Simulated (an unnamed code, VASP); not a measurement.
# ZrSe2: VASP beside the unnamed code, part 2 of 2

One calculation is typed for both programs; each brings its own data sets and cutoff. How far apart do they land? The cell is taken from a series of VASP runs on this material, whose earlier steps may have relaxed, scaled or displaced it; both programs get it as it stands.

VASP 6.6.1 and the unnamed code.

So far. Step 2 (VASP: band structure, HSE06): The k-mesh is coarse for exact exchange; levels may shift by about 0.1 eV on a finer one. Spin-orbit coupling is off here; it would split degenerate levels. The PAW data sets were made with PBE, which is usual practice but a small mismatch for other functionals.

### Step 3. The unnamed code: band structure, HSE06

Level of this step: the unnamed code beside VASP: Kohn-Sham DFT, plane waves, HSE06 (unnamed code).

The unnamed code runs on its default PAW (the set named soft_2) files.

The same cell, functional, mesh and smearing now go to the unnamed code, which takes its cutoff from its data sets.

Contents of input.yaml:

```yaml
crystal:
  lattice:
    - [3.7651855596, 0.0, 0.0]
    - [-1.8825927798, 3.2607463446, 0.0]
    - [0.0, 0.0, 6.1426779831]
  atoms:
    - { symbol: Zr, position: [0.0, 0.0, 0.0] }
    - { symbol: Se, position: [0.3333333333, 0.6666666667, 0.259487462] }
    - { symbol: Se, position: [0.6666666667, 0.3333333333, 0.740512538] }
hamiltonian:
  xc: { exchange: pbe, correlation: pbe, exx: { coeff: 0.25, omega: 0.2 } }
  pseudopotentials: { kind: paw }
kpoints:
  mp_grid: { grid: [4, 4, 3] }
  band_path:
    path:
      - [0.0, 0.0, 0.0]
      - [0.4, 0.0, 0.0]
      - [0.4, 0.2, 0.0]
      - [0.2, 0.2, 0.0]
      - [0.0, 0.0, 0.1]
      - [0.0, 0.0, 0.5]
      - [0.4, 0.0, 0.5]
      - [0.5, 0.0, 0.5]
      - [0.4, 0.2, 0.5]
      - [0.2, 0.2, 0.5]
      - [0.5, 0.0, 0.4]
      - [0.33333, 0.33333, 0.0]
      - [0.33333, 0.33333, 0.5]
    npoints: 1
scf:
  occupations: { method: gaussian, width: 0.05 }
  n_extra_bands: 7
output:
  forces: true
  stress: true
  eigenvalues: true
```

Command:

```sh
> dft run input.yaml --threads 4 --pin off --max-ram 9216MiB --backend cpu --events-out ev --progress --plain --runs-dir out
```

Numbers of over 12 decimals in the logs are rounded to 6 here.

Log:

```text
Warning: output.stress: scf.convergence.dr2_threshold = 1e-7 eV (the SCF's general default) is looser than the 3e-10 eV advised for a printed stress (1e-10 eV for each atom of the cell: 3). What an SCF threshold leaves in a stress goes as its square root, and in the free energy as the threshold itself, and one threshold admits the most on a small cell: [figures from the program's tests cut] Set scf.convergence.dr2_threshold to 3e-10 eV or tighter. The threshold is an SCF's pass mark: one that does not reach it within its budget of iterations ends unconverged, or closes short of it on a stop that the run arms, and scf.convergence.dr2_threshold's page says what that costs each kind of run
Warning: output.stress: scf.exx.energy_threshold = 1e-6 eV is looser than the 3e-8 eV advised for a stress under a hybrid functional (1e-8 eV for each atom of the cell: 3). Every SCF of the exchange loop can meet its threshold on dr2 while the loop round them stops early: no threshold on dr2 bounds what that leaves in the stress. Set scf.exx.energy_threshold to 3e-8 eV or tighter. The threshold is the loop's pass mark: a loop that does not reach it within its budget of cycles ends unconverged, and scf.exx.energy_threshold's page has the law
scf.n_extra_bands = 7 over 22 filled bands (N_el = 44.0): the run solves 29 bands
Engine: dft, x86_64-unknown-linux-gnu
Pseudopotentials: kind: paw
Pseudopotential: Zr, paw, valence charge 12, recommended cutoff 420 eV (normal), Zr.paw
Pseudopotential: Se, paw, valence charge 16, recommended cutoff 420 eV (normal), Se.paw
Functional definition: unnamed
  parameter a_1 = 0.25
  parameter omega_1 = 0.2/angstrom
  exchange = pbe_x + (-a_1)*pbe_x_sr(omega_1) + a_1*exact_x_sr(omega_1)
  correlation = pbe_c
Crystal: 3 atoms, lattice volume = 75.416 Å³
Basis set: ecut = 420 eV, 1473 PW (Γ), exchange–correlation on 54×54×90 points (8 copies of the dense FFT grid, shifted against one another)
Bands: 29, of which v1, the nominal top of the filled ones, is band 22 counted from 1 (21 counted from 0)
Symmetry: 12 space group operations
Space group: P-3m1 (ITA 164), of the structure as read, at distance tolerance 4.2e-5 Å
k-points: 9 of 48
Non-local potential: Zr, projectors of the file, l = 0: 3, l = 1: 2, l = 2: 2, l = 3: 2
Non-local potential: Se, projectors of the file, l = 0: 2, l = 1: 2, l = 2: 3, l = 3: 1
PAW form: soft (Blöchl's): semilocal exchange-correlation on the pseudo side does not see the compensation charge
PAW frozen core: Zr, regenerated for the run's functional, and the local potential with it (the file was generated under x = pbe(κ = 0.804, μ = 0.219515), c = pbe(β = 0.066725))
PAW frozen core: Se, regenerated for the run's functional, and the local potential with it (the file was generated under x = pbe(κ = 0.804, μ = 0.219515), c = pbe(β = 0.066725))
PAW one-centre angular grid: Zr, 590 points (default); XC on 64 Gauss nodes
PAW one-centre angular grid: Se, 590 points (default); XC on 64 Gauss nodes
Initial density: superposition of atomic densities (neutral atoms: chi_scale 0, normalization atom), corrected by the library's trained network
Initial wavefunctions: pseudopotential atomic-orbital guess
Functional: x = pbe(κ = 0.804, μ = 0.219515), c = pbe(β = 0.066725), warm-up for x = pbe(κ = 0.804, μ = 0.219515) + 0.25 (exact − pbe) at short range (hse, ω = 0.2 Å⁻¹), c = pbe(β = 0.066725)
SCF iter   1: F=—  HF=-15125.925313 eV  |F-HF|=—  |Δ(HF+E_count)|=         —  Δρ=3.13e-3  dr2=1.65e-2  ethr=1.77e-3  ⟨swp⟩=7.1  Hψ=1001  notcnv=0
preconditioner: auto → none  [insulator: Δε(μ)=0.296 eV  Ē_g=9.018 eV  σ=0.050 eV  W_gap=1.00  n_scr=22 (ndim 8)  ℏωp=17.1 eV  f_vac=0.043  D(μ)=0.00/eV (n_scr^D=0)]
SCF iter   2: F=—  HF=-15125.927579 eV  |F-HF|=—  |Δ(HF+E_count)|=   2.27e-3  Δρ=3.17e-3  dr2=2.77e-2  ethr=3.75e-5  ⟨swp⟩=3.8  Hψ=687  notcnv=0
iter 3 solved again at ethr=2.65e-6 eV; its pass at ethr=3.75e-5 eV (dr2=1.17e-3 eV) is discarded
SCF iter   3: F=—  HF=-15125.922926 eV  |F-HF|=—  |Δ(HF+E_count)|=   4.65e-3  Δρ=7.13e-4  dr2=1.18e-3  ethr=2.65e-6  ⟨swp⟩=2.1  Hψ=1072  notcnv=0
SCF iter   4: F=—  HF=-15125.922804 eV  |F-HF|=—  |Δ(HF+E_count)|=   1.22e-4  Δρ=2.61e-4  dr2=4.51e-5  ethr=2.65e-6  ⟨swp⟩=3.0  Hψ=484  notcnv=0
SCF iter   5: F=-15125.922834 eV  HF=-15125.922833 eV  |F-HF|=5.63e-7  |Δ(HF+E_count)|=   2.95e-5  Δρ=6.67e-5  dr2=1.76e-6  ethr=1.03e-7  ⟨swp⟩=3.8  Hψ=563  notcnv=0
SCF 1 stopped early in 5 iterations: F = -15125.922834 eV  dr2 = 1.76e-6
  greatest PAW one-centre occupation: 1.000 electrons in one spin orbital (limit 2), on the Se atom at site 2 (counted from 0), in its partial waves of l = 2
Initial density: handed on by an earlier stage of this run
Initial wavefunctions: those handed on with the density
Functional: x = pbe(κ = 0.804, μ = 0.219515) + 0.25 (exact − pbe) at short range (hse, ω = 0.2 Å⁻¹), c = pbe(β = 0.066725)
[...]
SCF iter   3: F=—  HF=-15131.536630 eV  |F-HF|=—  |Δ(HF+E_count)|=   6.04e-2  Δρ=2.13e-3  dr2=4.04e-3  ethr=4.00e-8  ⟨swp⟩=6.0  Hψ=1238  notcnv=0
SCF iter   4: F=—  HF=-15131.549886 eV  |F-HF|=—  |Δ(HF+E_count)|=   1.33e-2  Δρ=1.37e-3  dr2=1.34e-3  ethr=4.00e-8  ⟨swp⟩=5.0  Hψ=993  notcnv=0
[...]
SCF iter   6: F=—  HF=-15131.549768 eV  |F-HF|=—  |Δ(HF+E_count)|=   2.13e-4  Δρ=1.40e-4  dr2=1.15e-5  ethr=4.00e-8  ⟨swp⟩=4.8  Hψ=649  notcnv=0
SCF iter   7: F=-15131.549767 eV  HF=-15131.549767 eV  |F-HF|=1.62e-7  |Δ(HF+E_count)|=   1.74e-6  Δρ=2.02e-5  dr2=3.10e-6  ethr=1.97e-8  ⟨swp⟩=3.0  Hψ=502  notcnv=0
SCF 2 stopped early in 7 iterations: F = -15131.549767 eV  dr2 = 3.10e-6
  Residual-converged pass: ⟨swp⟩=3.9  Hψ=681  notcnv=0  max |occ|·‖R‖ = 6.5e-6 eV (tolerance 6.7e-6 eV)  dr2=3.11e-6  dr2_onsite=2.28e-8  max |Δocc| = 3.4e-41
hybrid outer 1: dexx = +1.609e-2 eV, tail = 1.25e-4 eV
Exchange kernel: α = 0.2500, screened, ω = 0.2000 Å⁻¹, Wigner–Seitz truncation, v(0) = 1105.9658 eV·Å³, q-mesh 4×4×3, nearest image of the exchange supercell L = 15.06 Å, pair-density grid 18×18×27, without the augmentation charges, whose exchange is taken in its separable form by FFT convolution over the k-point mesh (sized by the pseudopotential files, 24×24×45 at the most), smooth part of the exact exchange by density-matrix convolution
Frozen-core exchange: fock
SCF iter   1: F=—  HF=-15131.550090 eV  |F-HF|=—  |Δ(HF+E_count)|=         —  Δρ=5.10e-5  dr2=1.18e-6  ethr=1.42e-6  ⟨swp⟩=3.7  Hψ=540  notcnv=0
preconditioner: auto → none  [insulator: Δε(μ)=0.889 eV  Ē_g=10.377 eV  σ=0.050 eV  W_gap=1.00  n_scr=22 (ndim 8)  ℏωp=17.1 eV  f_vac=0.046  D(μ)=0.00/eV (n_scr^D=0)]
SCF iter   2: F=—  HF=-15131.550091 eV  |F-HF|=—  |Δ(HF+E_count)|=   1.35e-6  Δρ=2.63e-5  dr2=4.73e-7  ethr=2.37e-9  ⟨swp⟩=4.0  Hψ=773  notcnv=0
SCF iter   3: F=—  HF=-15131.550091 eV  |F-HF|=—  |Δ(HF+E_count)|=   8.09e-8  Δρ=1.11e-5  dr2=1.73e-7  ethr=7.64e-10  ⟨swp⟩=3.0  Hψ=474  notcnv=0
SCF iter   4: F=—  HF=-15131.550092 eV  |F-HF|=—  |Δ(HF+E_count)|=   7.25e-7  Δρ=6.66e-6  dr2=4.14e-8  ethr=8.40e-11  ⟨swp⟩=4.1  Hψ=871  notcnv=0
SCF iter   5: F=—  HF=-15131.550092 eV  |F-HF|=—  |Δ(HF+E_count)|=   9.75e-9  Δρ=1.04e-6  dr2=2.30e-9  ethr=7.45e-11  ⟨swp⟩=3.0  Hψ=493  notcnv=0
SCF iter   6: F=-15131.550092 eV  HF=-15131.550092 eV  |F-HF|=3.27e-10  |Δ(HF+E_count)|=   1.16e-8  Δρ=8.72e-7  dr2=5.10e-10  ethr=1.14e-12  ⟨swp⟩=4.1  Hψ=741  notcnv=0
SCF 3 converged in 6 iterations: F = -15131.550092 eV  dr2 = 5.10e-10
  Residual-converged pass: ⟨swp⟩=2.4  Hψ=463  notcnv=0  max |occ|·‖R‖ = 4.5e-7 eV (tolerance 4.8e-7 eV)  dr2=5.10e-10  dr2_onsite=1.94e-10  max |Δocc| = 7.0e-44
hybrid outer 2: dexx = +1.005e-6 eV, tail = 3.10e-8 eV, Δε = 1.49e-3 eV (about 4.83e-5 eV left of the loop's levels), ΔF = 1.67e-2 eV/Å (tail 2.50e-3)
Exchange kernel: α = 0.2500, screened, ω = 0.2000 Å⁻¹, Wigner–Seitz truncation, v(0) = 1105.9658 eV·Å³, q-mesh 4×4×3, nearest image of the exchange supercell L = 15.06 Å, pair-density grid 18×18×27, without the augmentation charges, whose exchange is taken in its separable form by FFT convolution over the k-point mesh (sized by the pseudopotential files, 24×24×45 at the most), smooth part of the exact exchange by density-matrix convolution
Frozen-core exchange: fock
SCF iter   1: F=—  HF=-15131.550092 eV  |F-HF|=—  |Δ(HF+E_count)|=         —  Δρ=1.96e-6  dr2=1.95e-9  ethr=3.52e-10  ⟨swp⟩=6.1  Hψ=633  notcnv=0
SCF iter   2: F=-15131.550092 eV  HF=-15131.550092 eV  |F-HF|=6.55e-11  |Δ(HF+E_count)|=  2.31e-10  Δρ=4.61e-7  dr2=1.69e-10  ethr=3.11e-12  ⟨swp⟩=4.0  Hψ=712  notcnv=0
SCF 4 converged in 2 iterations: F = -15131.550092 eV  dr2 = 1.69e-10
  Residual-converged pass: ⟨swp⟩=2.9  Hψ=496  notcnv=0  max |occ|·‖R‖ = 4.6e-7 eV (tolerance 4.8e-7 eV)  dr2=1.69e-10  dr2_onsite=6.16e-11  max |Δocc| = 2.8e-46
hybrid outer 3: dexx = +4.838e-10 eV, tail = 4.71e-10 eV, Δε = 4.51e-5 eV (about 9.37e-6 eV left of the loop's levels), ΔF = 8.07e-5 eV/Å (tail 2.54e-4)
NSCF: frozen V_eff on 13 k-points
hybrid SCF converged: 3 outer / 15 inner (+5 warm-up), last move |dexx| = 4.84e-10 eV, tail = 4.71e-10 eV
Stability not checked: this state was not tested for a lower state beside it, because the functional holds exact exchange (a hybrid, or Hartree-Fock), whose exchange loop this test does not read (fock_operator; see scf.lower_state_search)
Free energy (F): -15131.550092 eV
Frozen-core exchange: fock
Harris-Foulkes:  -15131.550092 eV  (|F-HF|=6.55e-11)
Internal energy: -15131.550092 eV  (E = F + TS)
E sigma→0 (E₀):  -15131.550092 eV
Fermi energy:    9.192120 eV
--- Per-component energies (eV) ---
  E_band       = -1002.518215
  E_kinetic    = 568.128555
  E_local      = -5724.672043  (includes V_loc(G=0)·N_el)
  E_nonlocal   = -1116.944367
  E_hartree    = 2708.737364
  E_xc         = -297.717902
  E_vxc        = -310.168695  (∫ρ·V_xc dr)
  E_exx        = -168.727582  (= α·E_x^exact, valence–valence)
  E_paw        = -6681.221021  (= ΣΔE_a)
  E_vpaw       = 501.119697  (= ΣTr[D̂ρ^β])
  E_aug_tail   = -0.001165  (compensation charges beyond the density's cutoff)
  E_ewald      = -4416.595516
  E_core_change = -2.536416  (= ΣΔE_core)
  E_smearing   = -0.000000  (= −TS)
  E_closure    = 0.000000  (closes the sum)
  Σ components = -15131.550092   (vs F -15131.550092, Δ=0.00e0)
--- Forces (eV/Å), atoms counted from 1 ---
  atom   1  Zr     0.00000000    -0.00000000     0.00000000
  atom   2  Se     0.00000000     0.00000000    -0.35020236
  atom   3  Se    -0.00000000    -0.00000000     0.35020236
  max |Σ_I F_I| component: 4.63e-18 eV/Å
--- Stress (GPa, compression-positive) ---
        1.056773       0.000000      -0.000000
       -0.000000       1.056773      -0.000000
       -0.000000      -0.000000      -0.282120
  P = ⅓ Tr σ = 0.6105 GPa (6.105 kbar)
--- Band table (eV; the first three rows and the last of 9) ---
  k-point 0: bands = [... 18 lower, 5.7563, 8.6829, 8.6829, 8.7501, 10.5038, 10.5038, 10.8980, 13.6459, ... 3 higher]
  k-point 1: bands = [... 18 lower, 5.8080, 6.9757, 8.5084, 8.5084, 10.4776, 10.4776, 11.3354, 14.0256, ... 3 higher]
  k-point 2: bands = [... 18 lower, 5.6661, 5.9746, 7.5154, 7.8904, 10.1660, 11.6477, 11.7690, 13.7935, ... 3 higher]
  k-point 8: bands = [... 18 lower, 5.6441, 5.9471, 6.2862, 6.8837, 11.0053, 11.3971, 12.4046, 13.5092, ... 3 higher]
```

Run time: 22 s. Hardware: 4 threads of Intel Xeon 6975P-C (Granite Rapids), shared host; peak memory 1.1 GiB; 77 s of CPU time.

### Step 4. Comparison

Known differences besides the potentials themselves: exact exchange at q = 0 is treated differently, which shows on coarse meshes; VASP keeps PBE cores, the unnamed code makes them for the functional; the data sets hold 44 valence electrons in the unnamed code (default PAW (the set named soft_2) files) and 24 in VASP; the cutoff is 420 eV in the unnamed code and 400 eV in VASP; VASP takes a coarser grid for exact exchange (PRECFOCK = Fast). Total energies have different zeros and are not compared.

Compared:

| quantity | unnamed code | VASP | difference |
| --- | --- | --- | --- |
| gap over the path points (eV) | 0.804 | 0.815 | -0.011 |

Forces (eV/Å; atoms numbered as in POSCAR):

| atom | unnamed code x, y, z | VASP x, y, z |
| --- | --- | --- |
| Zr1 | 0.000, 0.000, 0.000 | 0.000, 0.000, 0.000 |
| Se2 | 0.000, 0.000, -0.350 | 0.000, 0.000, -0.367 |
| Se3 | 0.000, 0.000, 0.350 | 0.000, 0.000, 0.367 |

Levels at points of the path, from each program's valence-band top (eV; 4 filled, then empty):

| k (reciprocal lattice) | unnamed code | VASP |
| --- | --- | --- |
| 0.000 0.000 0.000 | -2.99 -0.07 -0.07 0.00 1.75 1.75 2.15 | -2.99 -0.07 -0.07 0.00 1.76 1.76 2.16 |
| 0.400 0.000 0.000 | -3.31 -2.78 -2.14 -1.57 1.09 3.34 3.75 | -3.30 -2.77 -2.13 -1.57 1.10 3.35 3.75 |
| 0.400 0.200 0.000 | -3.13 -2.85 -2.81 -2.11 2.20 3.38 3.53 | -3.13 -2.84 -2.81 -2.11 2.20 3.39 3.53 |
| 0.200 0.200 0.000 | -3.69 -2.83 -2.48 -1.29 2.00 2.85 3.69 | -3.68 -2.82 -2.48 -1.28 2.01 2.86 3.70 |
| 0.000 0.000 0.100 | -2.99 -0.25 -0.09 -0.09 1.75 1.75 2.25 | -2.98 -0.25 -0.09 -0.09 1.76 1.76 2.26 |
| 0.000 0.000 0.500 | -2.92 -2.52 -0.30 -0.30 1.72 1.72 2.64 | -2.92 -2.51 -0.30 -0.30 1.73 1.73 2.65 |
| 0.400 0.000 0.500 | -2.99 -2.74 -1.31 -1.22 0.93 3.39 3.68 | -2.99 -2.73 -1.31 -1.22 0.94 3.39 3.68 |
| 0.500 0.000 0.500 | -3.05 -2.97 -1.18 -1.16 0.80 3.44 3.87 | -3.05 -2.96 -1.18 -1.16 0.81 3.45 3.88 |
| 0.400 0.200 0.500 | -3.05 -3.03 -2.39 -1.79 1.83 3.29 3.37 | -3.05 -3.02 -2.39 -1.78 1.84 3.30 3.38 |
| 0.200 0.200 0.500 | -2.72 -2.46 -2.36 -1.48 2.21 2.30 3.68 | -2.71 -2.46 -2.35 -1.48 2.22 2.31 3.69 |

The forces differ by 8.0 meV/Å r.m.s., which is 4.6 % of the r.m.s. force of 0.17 eV/Å (both taken over all components). Among the levels compared at these points, filled levels agree within 8 meV and empty ones within 11 meV.

### Step 5. What came out

| Item | Value |
| --- | --- |
| difference in gap over the path points (band structure, HSE06) | -0.011 eV |
| r.m.s. force difference (band structure, HSE06) | 8 meV/Å |

In words: The r.m.s. force difference is 8 meV/Å (band structure, HSE06), within the 12 meV/Å picked in this series as the mark of a large difference. Such differences can come from data sets, numerical settings and the points named under the comparisons, not from the functional's error against experiment.

[Lines on the potential files, build, host, timing and source positions are cut from VASP's logs without a mark.]

[Logs are printed without paths, hosts, clocks, repeated set-up lines and the standing remarks that a program may print on its own settings, such as how far it seeks lower states.]

[Hosts, paths, dates, database ids (printed as entryN), source tags and the programs' standing remarks are cut or masked in the printed files.]
